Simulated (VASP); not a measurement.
LiRh:

```xyz
2
Lattice="2.6523 0.0000 0.0000 -1.3262 2.2970 0.0000 0.0000 0.0000 4.3266" Properties=species:S:1:pos:R:3 pbc="T T T"
Rh    1.3262    0.7657    0.0000
Li    0.0000    0.0000    2.1633
```

The cell comes from a database or a generator and needn't be the stable form of this composition.

| Item | Value |
| --- | --- |
| Program | VASP 6.6.1 |
| Task | relaxation of cell and atoms |
| Functional | BLYP |
| Dispersion | D3 |
| Potentials or basis | VASP PAW PBE potentials, release 64 (Rh_pv, Li_sv) |
| Cutoff | 600 eV |
| k mesh | 11 × 11 × 6 |
| Occupations | fermi-dirac, width 0.05 eV |
| Spin | no spin polarisation |

At the start: pressure -3.8 GPa; volume 13.18 Å³/atom.

Problem. How do energy, volume and symmetry change on relaxing?

Solution. Over 5 steps the energy falls by 17.8 meV/atom and the volume is 12.54 Å³/atom (-4.9 %); space group P-6m2 (No. 187, to 0.05 Å).

Step by step:
| step | energy change (eV) | largest force (eV/Å) | pressure (GPa) | volume (Å³) |
| --- | --- | --- | --- | --- |
| 1 | 0.0000 | 0.0000 | -3.75 | 26.36 |
| 2 | -0.0312 | 0.0000 | 0.23 | 25.19 |
| 3 | -0.0327 | 0.0000 | 1.36 | 24.91 |
| 4 | -0.0351 | 0.0000 | -0.55 | 25.14 |
| 5 | -0.0355 | 0.0000 | -0.06 | 25.08 |

Final structure:
```cif
data_structure
_symmetry_space_group_name_H-M 'P 1'
_symmetry_Int_Tables_number 1
_cell_length_a 2.6515
_cell_length_b 2.6515
_cell_length_c 4.1189
_cell_angle_alpha 90.000
_cell_angle_beta 90.000
_cell_angle_gamma 120.000
_cell_volume 25.08
loop_
_atom_site_label
_atom_site_type_symbol
_atom_site_fract_x
_atom_site_fract_y
_atom_site_fract_z
_atom_site_occupancy
Rh1 Rh 0.66667 0.33333 0.00000 1
Li1 Li 0.00000 0.00000 0.50000 1
```

Caveat: the cutoff is under 1.25 times the usual one of these potentials, so pressure, stress and relaxed cells hold a basis-set (Pulay) error; the PAW data sets were made with another functional, which shifts forces and pressure a little; pairwise dispersion overbinds metals, which lowers pressure and volume.

Run time: the BLYP+D3 cell relaxation behind this (2 atoms in its input) took 88 s on one MPI rank of Intel Xeon Platinum 8488C (Sapphire Rapids). The command was `mpirun -np 1 vasp_std > vasp.out`. The host was shared with other jobs, which can slow a run.
